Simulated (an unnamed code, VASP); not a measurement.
# BaTe: VASP beside the unnamed code

Aim: how closely do two programs agree when they are given the same cell, functional and k mesh? The cell is a member of a volume series, scaled by 0.985 from a relaxed one, so a pressure remains. Other levels of theory on this material are compared in a session of their own.

Calculated with the unnamed code; plane waves, with VASP 6.6.1 beside it; single point at r2SCAN.

## Step 1: Starting point

It takes space group Fm-3m (No. 225, cubic). Conventional cell: a = 7.051 Å, b = 7.051 Å, c = 7.051 Å, α = 90.00°, β = 90.00°, γ = 90.00°. Ba has 6 Te at 3.53 Å nearest. Nearest to Te lie 6 Ba at 3.53 Å. Farther neighbours and most contacts between anions are not listed.

Structure file:

```cif
data_structure
_symmetry_space_group_name_H-M 'P 1'
_symmetry_Int_Tables_number 1
_cell_length_a 4.9861
_cell_length_b 4.9861
_cell_length_c 4.9861
_cell_angle_alpha 60.000
_cell_angle_beta 60.000
_cell_angle_gamma 60.000
_cell_volume 87.65
loop_
_atom_site_label
_atom_site_type_symbol
_atom_site_fract_x
_atom_site_fract_y
_atom_site_fract_z
_atom_site_occupancy
Ba1 Ba 0.00000 0.00000 0.00000 1
Te2 Te 0.50000 0.50000 0.50000 1
```

## Step 2: unnamed code: single point, r2SCAN, volume scaled by 0.985

The unnamed code runs on its default PAW (the set named soft_2) files.

With cell and atoms fixed, the geometry can't cause a difference; cores, projectors, grids and the points listed under the comparison can.

input.yaml

```yaml
crystal:
  lattice:
    - [0.0, 3.52571227, 3.52571227]
    - [3.52571227, 0.0, 3.52571227]
    - [3.52571227, 3.52571227, 0.0]
  atoms:
    - { symbol: Ba, position: [0.0, 0.0, 0.0] }
    - { symbol: Te, position: [0.5, 0.5, 0.5] }
hamiltonian:
  xc: r2scan
  pseudopotentials: { kind: paw }
kpoints:
  mp_grid: { grid: [6, 6, 6] }
scf:
  occupations: { method: gaussian, width: 0.03 }
  n_extra_bands: 4
output:
  forces: true
  stress: true
  eigenvalues: true
  write_density: true
  write_potential: true
  elf: true
  volumetric_format: npy
```

Run with:

```
dft run input.yaml --threads 2 --pin off --max-ram 4608MiB --backend cpu --events-out ev --progress --plain --runs-dir out
```

Numbers of over 12 decimals in the logs are rounded to 6 here.

What it wrote:

```text
scf.n_extra_bands = 4 over 13 filled bands (N_el = 26.0): the run solves 17 bands
Engine: dft, aarch64-unknown-linux-gnu
Pseudopotentials: kind: paw
Pseudopotential: Ba, paw, valence charge 10, recommended cutoff 500 eV (meta_gga), Ba.paw
Pseudopotential: Te, paw, valence charge 16, recommended cutoff 500 eV (meta_gga), Te.paw
Functional definition: r2SCAN
  parameter k0 = 0.174
  parameter k1 = 0.065
  parameter a1 = 4.9479
  exchange = r2scan_x(k0 = k0, k1 = k1, a1 = a1)
  correlation = r2scan_c
Crystal: 2 atoms, lattice volume = 87.654 Å³
Basis set: ecut = 500 eV, 2229 PW (Γ), exchange–correlation on 160×160×160 points (64 copies of the dense FFT grid, shifted against one another)
Bands: 17, of which v1, the nominal top of the filled ones, is band 13 counted from 1 (12 counted from 0)
Symmetry: 48 space group operations
Space group: Fm-3m (ITA 225), of the structure as read, at distance tolerance 4.4e-5 Å
k-points: 16 of 216
Non-local potential: Ba, projectors of the file, l = 0: 3, l = 1: 2, l = 2: 2, l = 3: 2
Non-local potential: Te, projectors of the file, l = 0: 2, l = 1: 2, l = 2: 2, l = 3: 2
PAW form: soft (Blöchl's): semilocal exchange-correlation on the pseudo side does not see the compensation charge
PAW frozen core: Ba, regenerated for the run's functional (the file was generated under x = pbe(κ = 0.804, μ = 0.219515), c = pbe(β = 0.066725))
PAW frozen core: Te, regenerated for the run's functional (the file was generated under x = pbe(κ = 0.804, μ = 0.219515), c = pbe(β = 0.066725))
PAW one-centre angular grid: Ba, 302 points (default); XC on 160 Gauss nodes
PAW one-centre angular grid: Te, 590 points (default); XC on 160 Gauss nodes
Initial density: superposition of atomic densities (neutral atoms: chi_scale 0, normalization atom), corrected by the library's trained network
Initial wavefunctions: pseudopotential atomic-orbital guess
Functional: x = r2scan, c = r2scan; τ floored in thin density (d = 2e-4 eV/Å³)
SCF iter   1: F=—  HF=-12963.487196 eV  |F-HF|=—  |Δ(HF+E_count)|=         —  Δρ=3.07e-3  dr2=1.31e-2  dr2_τ=2.49e-3  ethr=1.77e-3  ⟨swp⟩=9.4  Hψ=1760  notcnv=0
preconditioner: auto → none  [insulator: Δε(μ)=2.043 eV  Ē_g=11.883 eV  σ=0.030 eV  W_gap=1.00  n_scr=14 (ndim 8)  ℏωp=14.8 eV  f_vac=0.012  D(μ)=0.00/eV (n_scr^D=0)  ε∞_Penn≈2.6]
SCF iter   2: F=—  HF=-12963.524592 eV  |F-HF|=—  |Δ(HF+E_count)|=   3.74e-2  Δρ=1.25e-3  dr2=8.64e-4  dr2_τ=1.92e-4  ethr=5.02e-5  ⟨swp⟩=3.0  Hψ=655  notcnv=0
SCF iter   3: F=—  HF=-12963.524987 eV  |F-HF|=—  |Δ(HF+E_count)|=   3.96e-4  Δρ=5.40e-4  dr2=1.52e-4  dr2_τ=1.38e-5  ethr=3.32e-6  ⟨swp⟩=2.0  Hψ=508  notcnv=0
SCF iter   4: F=—  HF=-12963.525120 eV  |F-HF|=—  |Δ(HF+E_count)|=   1.32e-4  Δρ=1.76e-4  dr2=1.49e-5  dr2_τ=1.17e-6  ethr=5.84e-7  ⟨swp⟩=2.0  Hψ=384  notcnv=0
SCF iter   5: F=—  HF=-12963.525137 eV  |F-HF|=—  |Δ(HF+E_count)|=   1.74e-5  Δρ=1.31e-5  dr2=1.27e-7  dr2_τ=3.49e-9  ethr=5.75e-8  ⟨swp⟩=2.0  Hψ=384  notcnv=0
SCF iter   6: F=-12963.525137 eV  HF=-12963.525137 eV  |F-HF|=1.01e-8  |Δ(HF+E_count)|=   1.72e-7  Δρ=3.50e-6  dr2=7.97e-9  dr2_τ=9.24e-10  ethr=3.85e-10  ⟨swp⟩=10.9  Hψ=2346  notcnv=0
SCF 1 converged in 6 iterations: F = -12963.525137 eV  dr2 = 7.97e-9
  greatest PAW one-centre occupation: 0.997 electrons in one spin orbital (limit 2), on the Te atom at site 1 (counted from 0), in its partial waves of l = 2
SCF converged after 6 iterations
Free energy (F): -12963.525137 eV
Harris-Foulkes:  -12963.525137 eV  (|F-HF|=1.01e-8)
Internal energy: -12963.525137 eV  (E = F + TS)
E sigma→0 (E₀):  -12963.525137 eV
Fermi energy:    6.945846 eV
--- Per-component energies (eV) ---
  E_band       = -356.529360
  E_kinetic    = 349.142371
  E_local      = -1871.347828  (includes V_loc(G=0)·N_el)
  E_nonlocal   = -254.297761
  E_hartree    = 1047.072102
  E_xc         = -273.145355
  E_vxc        = -260.058494  (∫ρ·V_xc dr)
  E_paw        = -9938.689632  (= ΣΔE_a)
  E_vpaw       = -428.039874  (= ΣTr[D̂ρ^β])
  E_aug_tail   = -0.000036  (compensation charges beyond the density's cutoff)
  E_vtau       = 13.928417  (kinetic-family band-sum trace: ∫τ·v_τ [+ j·A + Jᵃ·Aᵃ] dr)
  E_ewald      = -2022.614269
  E_core_change = 0.355271  (= ΣΔE_core)
  E_smearing   = -0.000000  (= −TS)
  E_closure    = 0.000000  (closes the sum)
  Σ components = -12963.525137   (vs F -12963.525137, Δ=0.00e0)
--- Forces (eV/Å), atoms counted from 1 ---
  atom   1  Ba    -0.00000000     0.00000000     0.00000000
  atom   2  Te     0.00000000     0.00000000     0.00000000
  max |Σ_I F_I| component: 2.48e-29 eV/Å
--- Stress (GPa, compression-positive) ---
        0.155669      -0.000000      -0.000000
       -0.000000       0.155669      -0.000000
        0.000000       0.000000       0.155669
  P = ⅓ Tr σ = 0.1557 GPa (1.557 kbar)
--- Band table (eV; the first three rows and the last of 16) ---
  k-point 0: bands = [... 9 lower, -3.7655, 5.9492, 5.9492, 5.9492, 9.3783, 9.3783, 9.3783, 9.5148]
  k-point 1: bands = [... 9 lower, -3.5802, 5.2338, 5.6214, 5.6214, 9.4128, 9.7080, 9.7080, 10.5093]
  k-point 2: bands = [... 9 lower, -3.2277, 4.2517, 5.1284, 5.1284, 9.8003, 10.5680, 10.5680, 11.8308]
  k-point 15: bands = [... 9 lower, -3.4145, 4.9476, 4.9517, 5.2595, 8.9345, 10.9296, 11.2485, 11.8233]
```

The job ended after 5.8 s (2 threads of Arm Neoverse N1, shared host; peak memory 0.6 GiB; 11 s of CPU time).

The column dr2 measures how far the density is from self-consistency, as an energy; F and HF (Harris–Foulkes) agree once it is small.

The run ends at a pressure of 0.16 GPa.

## Step 3: VASP: single point, r2SCAN, volume scaled by 0.985

The same cell, functional, mesh and smearing now go to VASP, with its own data sets and cutoff.

Lines of VASP's logs that name or quote its potential files are left out.

The input asks for a relaxation, which ended at its first step since no free force or stress exceeded the threshold; so it serves as a single point.

INCAR

```
SYSTEM = BaTe
PREC = Accurate
ENCUT = 500
EDIFF = 1E-06
NELM = 100
ISMEAR = 0
SIGMA = 0.03
LREAL = .FALSE.
ALGO = Normal
METAGGA = R2SCAN
LASPH = .TRUE.
NBANDS = 14
LORBIT = 11
LWAVE = .FALSE.
LCHARG = .FALSE.
KPAR = 4
IBRION = 2
NSW = 30
ISIF = 4
EDIFFG = -0.01
```

POSCAR

```
BaTe
1.0
    0.0000000000      3.5257122693      3.5257122693
    3.5257122693      0.0000000000      3.5257122693
    3.5257122693      3.5257122693      0.0000000000
Ba Te
1 1
Direct
    0.0000000000      0.0000000000      0.0000000000
    0.5000000000      0.5000000000      0.5000000000
```

KPOINTS

```
Automatic mesh
0
Gamma
6 6 6
0 0 0
```

The projector-augmented-wave data sets are Ba_sv and Te (PBE family, release 64).

Run with:

```
mpirun -np 4 vasp_std
```

What it wrote:

```text
[banner, memory and clock lines left out]
running    4 mpi-ranks, on    1 nodes
 distrk:  each k-point on    1 cores,    4 groups
 distr:  one band on    1 cores,    1 groups

 POSCAR found type information on POSCAR BaTe
 POSCAR found :  2 types and       2 ions
|                                                                             |
|               ----> ADVICE to this user running VASP <----                  |
|                                                                             |
|     You enforced a specific xc type in the INCAR file but a different       |
|     [... a line on the potential file left out ...]
|     I HOPE YOU KNOW WHAT YOU ARE DOING!                                     |
|                                                                             |

 LDA part: xc-table for (None), standard interpolation
 POSCAR, INCAR and KPOINTS ok, starting setup
 FFT: planning ... GRIDC
 FFT: planning ... GRID_SOFT
 FFT: planning ... GRID
 WAVECAR not read
 entering main loop
       N       E                     dE             d eps       ncg     rms          rms(c)
DAV:   1     0.363234762899E+02    0.36323E+02   -0.63043E+03   448   0.950E+02
DAV:   2    -0.535450597812E+02   -0.89869E+02   -0.82735E+02   590   0.166E+02
DAV:   3    -0.592198148523E+02   -0.56748E+01   -0.56335E+01   590   0.455E+01
DAV:   4    -0.594102970268E+02   -0.19048E+00   -0.19038E+00   580   0.785E+00
DAV:   5    -0.594150234059E+02   -0.47264E-02   -0.47261E-02   612   0.108E+00    0.397E+00
DAV:   6    -0.560376590660E+02    0.33774E+01   -0.11869E+00   586   0.663E+00    0.292E+00
DAV:   7    -0.560270897418E+02    0.10569E-01   -0.34733E-01   538   0.336E+00    0.108E+00
DAV:   8    -0.560248704609E+02    0.22193E-02   -0.25166E-02   490   0.107E+00    0.924E-01
DAV:   9    -0.560268231097E+02   -0.19526E-02   -0.51282E-03   496   0.495E-01    0.979E-02
DAV:  10    -0.560269928901E+02   -0.16978E-03   -0.52159E-04   502   0.150E-01    0.431E-02
DAV:  11    -0.560270664528E+02   -0.73563E-04   -0.10575E-04   478   0.856E-02    0.208E-02
DAV:  12    -0.560270669709E+02   -0.51807E-06   -0.37609E-06   600   0.150E-02
   1 F= -.56027067E+02 E0= -.56027067E+02  d E =-.560271E+02
 curvature:   0.00 expect dE= 0.000E+00 dE for cont linesearch  0.000E+00
 trial: gam= 0.00000 g(F)=  0.168E-60 g(S)=  0.811E-33 ort = 0.000E+00 (trialstep = 0.100E+01)
 search vector abs. value=  0.100E-09
 reached required accuracy - stopping structural energy minimisation
```

Parts of OUTCAR (step 3):

```text
ion  position               nearest neighbor table
   1  0.000  0.000  0.000-   2 3.53   2 3.53   2 3.53   2 3.53   2 3.53   2 3.53
   2  0.500  0.500  0.500-   1 3.53   1 3.53   1 3.53   1 3.53   1 3.53   1 3.53

  LATTYP: Found a face centered cubic cell.
 ALAT       =     7.0514245386

 Subroutine GETGRP returns: Found 48 space group operations
 (whereof 48 operations were pure point group operations)

The static configuration has the point symmetry O_h .

 Found     16 irreducible k-points:

   k-points           NKPTS =     16   k-points in BZ     NKDIM =     16   number of bands    NBANDS=     14

   dimension x,y,z NGX =    36 NGY =   36 NGZ =   36
   dimension x,y,z NGXF=    72 NGYF=   72 NGZF=   72

   ENCUT  =  500.0 eV  36.75 Ry    6.06 a.u.   9.09  9.09  9.09*2*pi/ulx,y,z

   NELECT =      16.0000    total number of electrons

 k-points in reciprocal lattice and weights: Automatic mesh
   0.00000000  0.00000000  0.00000000       0.005
   0.16666667  0.00000000  0.00000000       0.037
   0.33333333  0.00000000  0.00000000       0.037
   0.50000000  0.00000000  0.00000000       0.019
   0.16666667  0.16666667  0.00000000       0.028
   0.33333333  0.16666667  0.00000000       0.111
   0.50000000  0.16666667  0.00000000       0.111
  -0.33333333  0.16666667  0.00000000       0.111
  -0.16666667  0.16666667  0.00000000       0.056
[...]
-0.33333333  0.33333333  0.16666667       0.111
  -0.33333333  0.50000000  0.16666667       0.056

 average (electrostatic) potential at core
       1 -42.3128       2 -95.3027

 E-fermi :   2.0935

 k-point     1 :       0.0000    0.0000    0.0000
  band No.  band energies     occupation
    ...
      4     -10.6644      2.00000
      5      -7.8379      2.00000
      6       1.9279      2.00000
      7       1.9279      2.00000
      8       1.9279      2.00000
      9       5.2829      0.00000
     10       5.2829      0.00000
     11       5.2829      0.00000
     12       5.4205      0.00000
     13       5.9472      0.00000
    ...

 k-point     2 :       0.1667    0.0000    0.0000
  band No.  band energies     occupation
    ...
      4     -10.6667      2.00000
      5      -7.6522      2.00000
      6       1.1828      2.00000
      7       1.5769      2.00000
      8       1.5769      2.00000
      9       5.3432      0.00000
     10       5.6247      0.00000
     11       5.6247      0.00000
     12       6.4346      0.00000
     13       6.6893      0.00000
    ...

 k-point     3 :       0.3333    0.0000    0.0000
  band No.  band energies     occupation
    ...
      4     -10.6715      2.00000
      5      -7.2975      2.00000
      6       0.1730      2.00000
      7       1.0584      2.00000
      8       1.0584      2.00000
      9       5.7665      0.00000
     10       6.5043      0.00000
     11       6.5043      0.00000
     12       7.7453      0.00000
     13       8.3386      0.00000
    ...

  Total        0.2690810      0.2690810      0.2690810      0.0000000      0.0000000      0.0000000
  in kB        4.9183904      4.9183904      4.9183904      0.0000000      0.0000000      0.0000000
  external PRESSURE =       4.9183904 kB  Pullay stress =       0.0000000 kB

  energy-cutoff  :      500.00
  volume of cell :       87.65
      direct lattice vectors                 reciprocal lattice vectors
     0.000000000  3.525712269  3.525712269    -0.141815316  0.141815316  0.141815316
     3.525712269  0.000000000  3.525712269     0.141815316 -0.141815316  0.141815316
     3.525712269  3.525712269  0.000000000     0.141815316  0.141815316 -0.141815316

 POSITION                                       TOTAL-FORCE (eV/Angst)
 -----------------------------------------------------------------------------------
      0.00000      0.00000      0.00000         0.000000      0.000000      0.000000
      3.52571      3.52571      3.52571        -0.000000     -0.000000     -0.000000
 -----------------------------------------------------------------------------------
    total drift:                                0.000000      0.000000      0.000000

  FREE ENERGIE OF THE ION-ELECTRON SYSTEM (eV)
  ---------------------------------------------------
  free  energy   TOTEN  =       -56.0270669709 eV

  energy  without entropy=      -56.0270669709  energy(sigma->0) =      -56.02706697

 reached required accuracy - stopping structural energy minimisation

 total charge
# of ion       s       p       d       tot
------------------------------------------
    1        2.017   5.625   0.236   7.877
    2        1.344   2.176   0.003   3.522
--------------------------------------------------
tot          3.360   7.800   0.239  11.399

[... 3 further parts left out ...]
```

## Step 4: Comparison

Known differences besides the potentials themselves: VASP keeps PBE cores, the unnamed code makes them for the functional; the data sets hold 26 valence electrons in the unnamed code (default PAW (the set named soft_2) files) and 16 in VASP. Total energies have different zeros and are not compared.

Both answers:

```
              quantity  unnamed  VASP  difference
        pressure (GPa)    0.16   0.49       -0.34
gap on the k mesh (eV)   1.993  1.920      +0.073
```

A gap on the mesh is an upper bound, since the band edges may lie between its points.

## Step 5: Outcome

| Property | Result |
| --- | --- |
| difference in gap on the k mesh (single point, r2SCAN, volume scaled by 0.985) | 0.073 eV |

**Reading.** The difference in gap on the k mesh is 0.073 eV (single point, r2SCAN, volume scaled by 0.985), within the 0.08 eV picked in this series as the mark of a large difference. 16 further runs of this series are not shown here. How closely two codes agree says nothing of how well the functional describes the real material.

[Lines on the potential files, build, host, timing and source positions are cut from VASP's logs without a mark.]

[Logs are printed without paths, hosts, clocks, repeated set-up lines and the standing remarks that a program may print on its own settings, such as how far it seeks lower states.]

[Hosts, paths, dates, database ids (printed as entryN), source tags and the programs' standing remarks are cut or masked in the printed files.]
